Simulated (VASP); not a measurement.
# Band gap of BiPbIO2 at several levels of theory, part 3 of 3

How does the band gap of BiPbIO2 depend on the functional? The starting structure is a computed structure from the Materials Project. Cell and atoms stay as given. Meshes and data sets differ where the inputs say so.

VASP 6.6.1.

Results so far: LDA 1.662 eV; PBE 1.764 eV; r2SCAN 2.122 eV; TB-mBJ 2.556 eV; LDA + spin-orbit coupling 1.236 eV.

## Step 8: Bands with TB-mBJ + spin-orbit coupling (continued)

Level of this step: TB-mBJ, spin-orbit coupling; plane waves and PAW (Bi_d, Pb_d, I, O) (VASP).

Parts of OUTCAR (step 8):

```text
  Total     -126.0283871   -126.0283871   -125.2697144      0.0000000      0.0000000      0.0000000
  in kB    -1753.0307536  -1753.0307536  -1742.4777624      0.0000000      0.0000000      0.0000000
  external PRESSURE =   -1749.5130898 kB  Pullay stress =       0.0000000 kB

 POSITION                                       TOTAL-FORCE (eV/Angst)
 -----------------------------------------------------------------------------------
      0.00000      0.00000      4.64010         0.000000      0.000000      0.458636
      0.00000      0.00000      9.15697        -0.000000     -0.000000     -0.942255
      0.00000      0.00000     13.79091         0.000000      0.000000      0.253859
      2.03673     -0.00000      3.56010         0.000000     -0.000000      0.114880
     -0.00000      2.03673      3.56010        -0.000000      0.000000      0.114880
 -----------------------------------------------------------------------------------
    total drift:                               -0.000001     -0.000001     -1.714843

  FREE ENERGIE OF THE ION-ELECTRON SYSTEM (eV)
  ---------------------------------------------------
  free  energy   TOTEN  =      2692.8121217312 eV

  energy  without entropy=     2692.8121217312  energy(sigma->0) =     2692.81212173

 magnetization (x)
# of ion       s       p       d       tot
------------------------------------------
    1        0.000   0.000   0.000   0.000
    2        0.000   0.000   0.000   0.000
    3       -0.000   0.000   0.000  -0.000
    4        0.000   0.000   0.000   0.000
    5        0.000   0.000   0.000   0.000
--------------------------------------------------
tot          0.000   0.000   0.000   0.000

 magnetization (y)
# of ion       s       p       d       tot
------------------------------------------
    1       -0.000   0.000   0.000   0.000
    2       -0.000   0.000   0.000  -0.000
    3        0.000   0.000  -0.000  -0.000
    4        0.000   0.000   0.000   0.000
    5       -0.000   0.000   0.000   0.000
--------------------------------------------------
tot         -0.000   0.000  -0.000   0.000

 magnetization (z)
# of ion       s       p       d       tot
------------------------------------------
    1        0.000   0.000   0.000   0.000
    2        0.000   0.000   0.000   0.000
    3        0.000   0.000   0.000   0.000
    4        0.000  -0.000   0.000  -0.000
    5       -0.000   0.000   0.000   0.000
--------------------------------------------------
tot          0.000   0.000   0.000   0.000

[... 2 parts as in an earlier step ...]

[... 1 further part left out ...]
[key lines of the parts left out:]
E-fermi :   5.2580
```

TB-mBJ + spin-orbit coupling gives a least gap of 2.086 eV, and a least direct gap of 2.198 eV. The least gap is -0.471 eV from that of TB-mBJ, on another mesh, which alone can move a gap by some hundredths of an eV.

## Step 9: Bands with HSE06

HSE06 mixes in a quarter of exact exchange at short range, at far higher cost; in semiconductors this cures much of the gap error, while metals seldom gain. This run uses a 5×5×5 mesh. Its starting orbitals come from a semilocal run on the same mesh, not shown.

INCAR

```
SYSTEM = BiPbIO2
PREC = Accurate
ENCUT = 460
EDIFF = 1E-06
NELM = 100
ISMEAR = 0
SIGMA = 0.03
LREAL = .FALSE.
ALGO = Normal
LHFCALC = .TRUE.
AEXX = 0.25
GGA = PE
HFSCREEN = 0.2
LASPH = .TRUE.
NBANDS = 30
PRECFOCK = Fast
LORBIT = 11
LWAVE = .FALSE.
LCHARG = .FALSE.
KPAR = 4
```

POSCAR

```
BiPbIO2
1.0
   -2.0367310000      2.0367310000      6.9416400000
    2.0367310000     -2.0367310000      6.9416400000
    2.0367310000      2.0367310000     -6.9416400000
Bi Pb I O
1 1 1 2
Direct
    0.3342220000      0.3342220000      0.0000000000
    0.6595680000      0.6595680000      0.0000000000
    0.9933470000      0.9933470000      0.0000000000
    0.2564310000      0.7564310000      0.5000000000
    0.7564310000      0.2564310000      0.5000000000
```

KPOINTS

```
Automatic mesh
0
Gamma
5 5 5
0 0 0
```

KPOINTS_OPT

```
Line mode
8
Line-mode
Reciprocal
  0.00000000   0.00000000   0.00000000 GAMMA
  0.00000000   0.00000000   0.50000000 X

  0.00000000   0.00000000   0.50000000 X
 -0.04304405   0.04304405   0.50000000 Y

 -0.04304405   0.04304405   0.50000000 Y
 -0.27152203   0.27152203   0.27152203 S

 -0.27152203   0.27152203   0.27152203 S
  0.00000000   0.00000000   0.00000000 GAMMA

  0.00000000   0.00000000   0.00000000 GAMMA
  0.50000000   0.50000000  -0.50000000 Z

  0.50000000   0.50000000  -0.50000000 Z
  0.27152203   0.72847797  -0.27152203 S1

  0.27152203   0.72847797  -0.27152203 S1
  0.00000000   0.50000000   0.00000000 N

  0.00000000   0.50000000   0.00000000 N
  0.25000000   0.25000000   0.25000000 P

  0.25000000   0.25000000   0.25000000 P
  0.50000000   0.50000000  -0.04304405 Y1

  0.50000000   0.50000000  -0.04304405 Y1
  0.50000000   0.50000000  -0.50000000 Z

  0.00000000   0.00000000   0.50000000 X
  0.25000000   0.25000000   0.25000000 P
```

The projector-augmented-wave data sets are Bi_d, Pb_d, I and O (PBE family, release 64).

The run is started by

```
mpirun -np 4 vasp_std
```

The program printed:

```text
[banner, memory and clock lines left out]
running    4 mpi-ranks, on    1 nodes
[...]
LDA part: xc-table for (Slater+PW92), standard interpolation
 found WAVECAR, reading the header
 POSCAR, INCAR and KPOINTS ok, starting setup
[...]
reading WAVECAR
 the WAVECAR file was read successfully
 initial charge from wavefunction
 entering main loop
       N       E                     dE             d eps       ncg     rms          rms(c)
DAV:   1    -0.302006362866E+02   -0.30201E+02   -0.24305E+00  1212   0.177E+01    0.408E+00
DAV:   2    -0.301761632976E+02    0.24473E-01   -0.29445E-01  1312   0.431E+00    0.298E+00
DAV:   3    -0.301709272909E+02    0.52360E-02   -0.10167E-01  1568   0.235E+00    0.186E+00
DAV:   4    -0.301676870659E+02    0.32402E-02   -0.54840E-03  1484   0.116E+00    0.101E+00
[...]
DAV:   8    -0.301667677570E+02    0.83707E-05   -0.39283E-05  1356   0.496E-02    0.119E-01
DAV:   9    -0.301667623784E+02    0.53786E-05   -0.14675E-05  1384   0.371E-02    0.637E-02
DAV:  10    -0.301667629532E+02   -0.57484E-06   -0.41310E-06  1220   0.144E-02
   1 F= -.30166763E+02 E0= -.30166763E+02  d E =-.255605E-15
 Start KPOINTS_OPT (optional k-point list driver)
k-point batch [1-18\88]
       N       E                     dE             ncg
DAV:   1     0.380235268687E+04   -0.18524E+05     1080
DAV:   2    -0.553787513469E+04   -0.93402E+04     1148
DAV:   3    -0.692282283634E+04   -0.13849E+04     1354
DAV:   4    -0.703634070129E+04   -0.11352E+03     1266
```

Wall time 51 min (4 MPI ranks of Intel Xeon 6975P-C (Granite Rapids), shared host).

The run was stopped at its time limit.

## Step 10: Comparison

```
                       level            ended  gap (eV)  least direct gap (eV)   mesh  core minutes
                         LDA        converged     1.662                  2.039  8×8×8          10.3
                         PBE        converged     1.764                   2.18  8×8×8          10.7
                      r2SCAN        converged     2.122                  2.532  8×8×8          38.9
                      TB-mBJ        converged     2.556                  2.826  8×8×8          41.9
   LDA + spin-orbit coupling        converged     1.236                  1.336  6×6×6          41.3
r2SCAN + spin-orbit coupling  cut off by time         -                      -  6×6×6         124.0
TB-mBJ + spin-orbit coupling        converged     2.086                  2.198  6×6×6         100.0
                       HSE06  cut off by time         -                      -  5×5×5         204.0
```

Core minutes are wall time times ranks of the run shown, on a shared host.

## Step 11: Results

```yaml
gap_lda: 1.662 eV
gap_pbe: 1.764 eV
gap_r2scan: 2.122 eV
gap_tb_mbj: 2.556 eV
gap_lda_spin_orbit_coupling: 1.236 eV
gap_tb_mbj_spin_orbit_coupling: 2.086 eV
```

Without spin-orbit coupling the gap of BiPbIO2 runs from 1.662 eV (LDA) to 2.556 eV (TB-mBJ). Spin-orbit coupling changes the LDA gap by -0.426 eV, on another mesh, which alone can move a gap by some hundredths of an eV (LASPH differs too). Spin-orbit coupling changes the TB-mBJ gap by -0.471 eV, on another mesh, which alone can move a gap by some hundredths of an eV. LASPH is on in some of these runs and off in others, which adds a little to the differences. With LDA the atoms feel forces of up to 0.6 eV/Å on this structure, so their positions aren't those of that level, which can move the gap. These are gaps between Kohn-Sham or generalised Kohn-Sham levels of a static lattice, without excitons or temperature. No result to use came from r2SCAN + spin-orbit coupling and HSE06. Further runs on this material are not shown.

[Lines on the potential files, build, host, timing and source positions are cut from VASP's logs without a mark.]

[Logs are printed without paths, hosts, clocks, repeated set-up lines and the standing remarks that a program may print on its own settings, such as how far it seeks lower states.]

[Hosts, paths, dates, database ids (printed as entryN), source tags and the programs' standing remarks are cut or masked in the printed files.]
